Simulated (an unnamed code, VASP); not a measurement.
# MoSe2: VASP beside the unnamed code, part 2 of 2

One calculation is typed for both programs; each brings its own data sets. How far apart do they land? The structure shown is the end of the unnamed-code relaxation below.

VASP 6.6.1 and the unnamed code.

So far. Step 3 (VASP: single point, PBE with D3(BJ), pair 1): The run ends at a pressure of 5.29 GPa, with forces up to 0.043 eV/Å.

**6. VASP: single point, PBE with D3(BJ), pair 2**

Level of this step: PBE with D3(BJ), no spin polarisation; plane waves and PAW (Mo_sv, Se) (VASP).

The same cell, functional, mesh and smearing now go to VASP, with its own data sets.

The input, INCAR:

```
SYSTEM = MoSe2
PREC = Accurate
ENCUT = 500
EDIFF = 1E-06
NELM = 120
ISMEAR = -1
SIGMA = 0.02
LREAL = .FALSE.
ALGO = Normal
GGA = PE
IVDW = 12
NBANDS = 32
LASPH = .TRUE.
LORBIT = 11
LWAVE = .FALSE.
LCHARG = .FALSE.
ISIF = 2
GGA_COMPAT = .FALSE.
EFERMI = MIDGAP
KPAR = 2
```

The input, POSCAR:

```
MoSe2
1.0
    3.2111258200      0.0000000000      0.0000000000
   -1.6055629100      2.7809165349      0.0000000000
    0.0000000000      0.0000000000     12.8369244976
Mo Se
2 4
Direct
    0.3333333333      0.6666666667      0.2500000000
    0.6666666667      0.3333333333      0.7500000000
    0.3333333333      0.6666666667      0.6177193721
    0.6666666667      0.3333333333      0.1177193721
    0.3333333333      0.6666666667      0.8822806279
    0.6666666667      0.3333333333      0.3822806279
```

The input, KPOINTS:

```
Automatic mesh
0
Gamma
10 10 3
0 0 0
```

PAW data sets: Mo_sv and Se (PBE family, release 64).

Command:

```bash
$ mpirun -np 2 vasp_std
```

Numbers of over 12 decimals in the logs are rounded to 6 here.

The log of the run:

```text
[... set-up lines as in an earlier step ...]
 entering main loop
       N       E                     dE             d eps       ncg     rms          rms(c)
DAV:   1     0.427176873054E+03    0.42718E+03   -0.28498E+04  2016   0.148E+03
DAV:   2    -0.189568144008E+02   -0.44613E+03   -0.43465E+03  2200   0.371E+02
DAV:   3    -0.410391443144E+02   -0.22082E+02   -0.21783E+02  2272   0.720E+01
DAV:   4    -0.414518775122E+02   -0.41273E+00   -0.41134E+00  2128   0.977E+00
[...]
DAV:  12    -0.396399986638E+02    0.18650E-04   -0.25618E-04  2240   0.924E-02    0.215E-02
DAV:  13    -0.396400131364E+02   -0.14473E-04   -0.38504E-05  2152   0.317E-02    0.137E-02
DAV:  14    -0.396400136617E+02   -0.52533E-06   -0.91400E-06  2096   0.150E-02
   1 F= -.42610944E+02 E0= -.42610944E+02  d E =-.233850E-10
```

Parts of OUTCAR (step 6):

```text
 Edisp (eV)   -2.97093

  Total       3.61772     3.61772     0.27811     0.00000     0.00000     0.00000
  in kB      50.56377    50.56377     3.88710     0.00000     0.00000     0.00000
  external pressure =       35.00 kB  Pullay stress =        0.00 kB

 POSITION                                       TOTAL-FORCE (eV/Angst)
 -----------------------------------------------------------------------------------
     -0.00000      1.85394      3.20923        -0.000000      0.000000      0.000000
      1.60556      0.92697      9.62769        -0.000000     -0.000000      0.000000
     -0.00000      1.85394      7.92962        -0.000000      0.000000     -0.041495
      1.60556      0.92697      1.51115         0.000000     -0.000000     -0.041495
     -0.00000      1.85394     11.32577        -0.000000      0.000000      0.041495
      1.60556      0.92697      4.90731         0.000000     -0.000000      0.041495
 -----------------------------------------------------------------------------------
    total drift:                               -0.000000      0.000000     -0.000000

  FREE ENERGIE OF THE ION-ELECTRON SYSTEM (eV)
  ---------------------------------------------------
  free  energy   TOTEN  =       -42.6109441630 eV

  energy  without entropy=      -42.6109441630  energy(sigma->0) =      -42.61094416

[... 1 part as in an earlier step ...]

[... 2 further parts left out ...]
[key lines of the parts left out:]
E-fermi :   7.3488
```

The run ends at a pressure of 3.50 GPa, with forces up to 0.041 eV/Å.

**7. Comparison**

What differs besides the data sets and the points named for the pairs above, as far as they apply: the data sets hold 92 valence electrons in the unnamed code (on its PAW soft_1 files) and 52 in VASP. Total energies have different zeros and are not compared.

Both answers:

| quantity | unnamed code | VASP | difference |
| --- | --- | --- | --- |
| pressure (GPa) | 3.18 | 3.50 | -0.32 |
| gap on the k mesh (eV) | 0.828 | 0.823 | +0.005 |

The largest component of a force difference here is 41 meV/Å. A gap on the mesh is an upper bound, since the band edges may lie between its points.

**8. The unnamed code: relaxation, PBE with D3(BJ)**

This run makes the geometry at which the two programs are then compared. The cell compared in this pair holds 116.48 Å³, against 114.63 Å³ for the pair before.

The structure compared here is the end of the unnamed-code relaxation.

The input, input.yaml:

```yaml
crystal:
  lattice:
    - [3.24389241, 0.0, 0.0]
    - [-1.621946205, 2.8092932342, 0.0]
    - [0.0, 0.0, 12.809445282]
  atoms:
    - { symbol: Mo, position: [0.3333333, 0.6666667, 0.25] }
    - { symbol: Mo, position: [0.6666667, 0.3333333, 0.75] }
    - { symbol: Se, position: [0.3333333, 0.6666667, 0.6185384] }
    - { symbol: Se, position: [0.6666667, 0.3333333, 0.1185384] }
    - { symbol: Se, position: [0.3333333, 0.6666667, 0.8814616] }
    - { symbol: Se, position: [0.6666667, 0.3333333, 0.3814616] }
kpoints:
  mp_grid: { grid: [10, 10, 3] }
scf:
  occupations: { method: fermi_dirac, width: 0.02 }
hamiltonian:
  xc: pbe
  pseudopotentials: { kind: paw, paw: { folder: soft_1 } }
  dispersion: d3bj
basis:
  ecutwfc: 600
output:
  forces: true
  stress: true
relax:
  f_tol: 0.005
  max_steps: 70
  cell: { stress_tol: 0.02, p_target: 0, fix: [a, b, alpha, beta, gamma] }
```

Command:

```bash
$ dft run input.yaml --threads 4 --pin off --max-ram 10240MiB --backend cpu --events-out ev --progress --plain --runs-dir out
```

The log of the run:

```text
[...]
Crystal: 6 atoms, lattice volume = 116.733 Å³
Basis set: ecut = 600 eV, 3939 PW (Γ), exchange–correlation on 54×54×216 points (8 copies of the dense FFT grid, shifted against one another)
Bands: 56, of which v1, the nominal top of the filled ones, is band 46 counted from 1 (45 counted from 0)
Symmetry: 24 space group operations
[...]
k-points: 28 of 300
[...]
cell:  # Å, volume = 116.4847 Å³
    - [3.243892, 0, 0.0]
    - [-1.621946, 2.809293, 0.0]
    - [0.0, 0.0, 12.782192]
  atoms:
    - { symbol: Mo, position: [0.333333, 0.666667, 0.25] }
    - { symbol: Mo, position: [0.666667, 0.333333, 0.750000] }
    - { symbol: Se, position: [0.333333, 0.666667, 0.618108] }
    - { symbol: Se, position: [0.666667, 0.333333, 0.118108] }
    - { symbol: Se, position: [0.333333, 0.666667, 0.881892] }
    - { symbol: Se, position: [0.666667, 0.333333, 0.381892] }
[key lines of the parts left out:]
SCF converged after 5 iterations
Free energy (F): -31795.271857 eV
Fermi energy:    13.086050 eV
P = ⅓ Tr σ = 1.5328 GPa (15.328 kbar)
```

Together with a second run for the bands (not shown), it took 14 s on 4 threads of Intel Xeon Platinum 8488C (Sapphire Rapids), shared host.

**9. VASP: single point, PBE with D3(BJ), pair 3**

The same cell, functional, mesh and smearing now go to VASP, with its own data sets.

INCAR is that of step 6.

The input, POSCAR:

```
MoSe2
1.0
    3.2438924100      0.0000000000      0.0000000000
   -1.6219462050      2.8092932342      0.0000000000
    0.0000000000      0.0000000000     12.7821923086
Mo Se
2 4
Direct
    0.3333333333      0.6666666667      0.2500000000
    0.6666666667      0.3333333333      0.7500000000
    0.3333333333      0.6666666667      0.6181081226
    0.6666666667      0.3333333333      0.1181081226
    0.3333333333      0.6666666667      0.8818918774
    0.6666666667      0.3333333333      0.3818918774
```

KPOINTS is that of step 6.

Command:

```bash
$ mpirun -np 2 vasp_std
```

The log of the run:

```text
[... set-up lines as in an earlier step ...]
 entering main loop
       N       E                     dE             d eps       ncg     rms          rms(c)
DAV:   1     0.429215378139E+03    0.42922E+03   -0.28497E+04  2008   0.148E+03
DAV:   2    -0.191380202054E+02   -0.44835E+03   -0.43715E+03  2248   0.372E+02
DAV:   3    -0.411928649569E+02   -0.22055E+02   -0.21831E+02  2240   0.721E+01
DAV:   4    -0.416078370499E+02   -0.41497E+00   -0.41376E+00  2136   0.973E+00
[...]
DAV:  12    -0.397417115692E+02    0.13657E-04   -0.24831E-04  2200   0.905E-02    0.191E-02
DAV:  13    -0.397417268927E+02   -0.15324E-04   -0.37389E-05  2168   0.319E-02    0.147E-02
DAV:  14    -0.397417272174E+02   -0.32470E-06   -0.97368E-06  2088   0.165E-02
   1 F= -.42664863E+02 E0= -.42664863E+02  d E =-.527718E-10
```

OUTCAR, selected parts (step 9):

```text
 Edisp (eV)   -2.92314

  Total       1.87084     1.87084     0.26927    -0.00000     0.00000     0.00000
  in kB      25.73229    25.73229     3.70371    -0.00000     0.00000     0.00000
  external pressure =       18.39 kB  Pullay stress =        0.00 kB

 POSITION                                       TOTAL-FORCE (eV/Angst)
 -----------------------------------------------------------------------------------
     -0.00000      1.87286      3.19555         0.000000      0.000000      0.000000
      1.62195      0.93643      9.58664         0.000000     -0.000000      0.000000
     -0.00000      1.87286      7.90078        -0.000000      0.000000     -0.040177
      1.62195      0.93643      1.50968         0.000000     -0.000000     -0.040177
     -0.00000      1.87286     11.27251        -0.000000      0.000000      0.040177
      1.62195      0.93643      4.88142        -0.000000     -0.000000      0.040177
 -----------------------------------------------------------------------------------
    total drift:                               -0.000000      0.000000     -0.000000

  FREE ENERGIE OF THE ION-ELECTRON SYSTEM (eV)
  ---------------------------------------------------
  free  energy   TOTEN  =       -42.6648627127 eV

  energy  without entropy=      -42.6648627126  energy(sigma->0) =      -42.66486271

[... 1 part as in an earlier step ...]

[... 2 further parts left out ...]
[key lines of the parts left out:]
E-fermi :   7.2337
```

The run ends at a pressure of 1.84 GPa, with forces up to 0.040 eV/Å.

**10. Comparison**

What differs besides the data sets and the points named for the pairs above, as far as they apply: the data sets hold 92 valence electrons in the unnamed code (on its PAW soft_1 files) and 52 in VASP. Total energies have different zeros and are not compared.

Compared:

| quantity | unnamed code | VASP | difference |
| --- | --- | --- | --- |
| pressure (GPa) | 1.53 | 1.84 | -0.31 |
| gap on the k mesh (eV) | 0.794 | 0.789 | +0.005 |

The largest component of a force difference here is 40 meV/Å. A gap on the mesh is an upper bound, since the band edges may lie between its points.

**11. What came out**

| Quantity | Value |
| --- | --- |
| r.m.s. force difference (single point, PBE with D3(BJ), pair 1) | 20 meV/Å |
| r.m.s. force difference (single point, PBE with D3(BJ), pair 2) | 20 meV/Å |
| r.m.s. force difference (single point, PBE with D3(BJ), pair 3) | 19 meV/Å |

**Reading.** The r.m.s. force difference is 20 meV/Å (single point, PBE with D3(BJ), pair 1), beyond the 12 meV/Å picked in this series as the mark of a large difference. The data sets hold unlike numbers of valence electrons (92 in the unnamed code and 52 in VASP), so part of the differences may come from the potentials. What causes the difference of the single point, PBE with D3(BJ), pair 1 pair stays open here. What causes the difference of the single point, PBE with D3(BJ), pair 2 pair stays open here. What causes the difference of the single point, PBE with D3(BJ), pair 3 pair stays open here. 2 further pairs of this series are not shown here. Such differences can come from data sets, numerical settings and the points named under the comparisons, not from the functional's error against experiment.

[Lines on the potential files, build, host, timing and source positions are cut from VASP's logs without a mark.]

[Logs are printed without paths, hosts, clocks, repeated set-up lines and the standing remarks that a program may print on its own settings, such as how far it seeks lower states.]

[Hosts, paths, dates, database ids (printed as entryN), source tags and the programs' standing remarks are cut or masked in the printed files.]

[VASP runs that did not converge can be left out without a line of their own.]
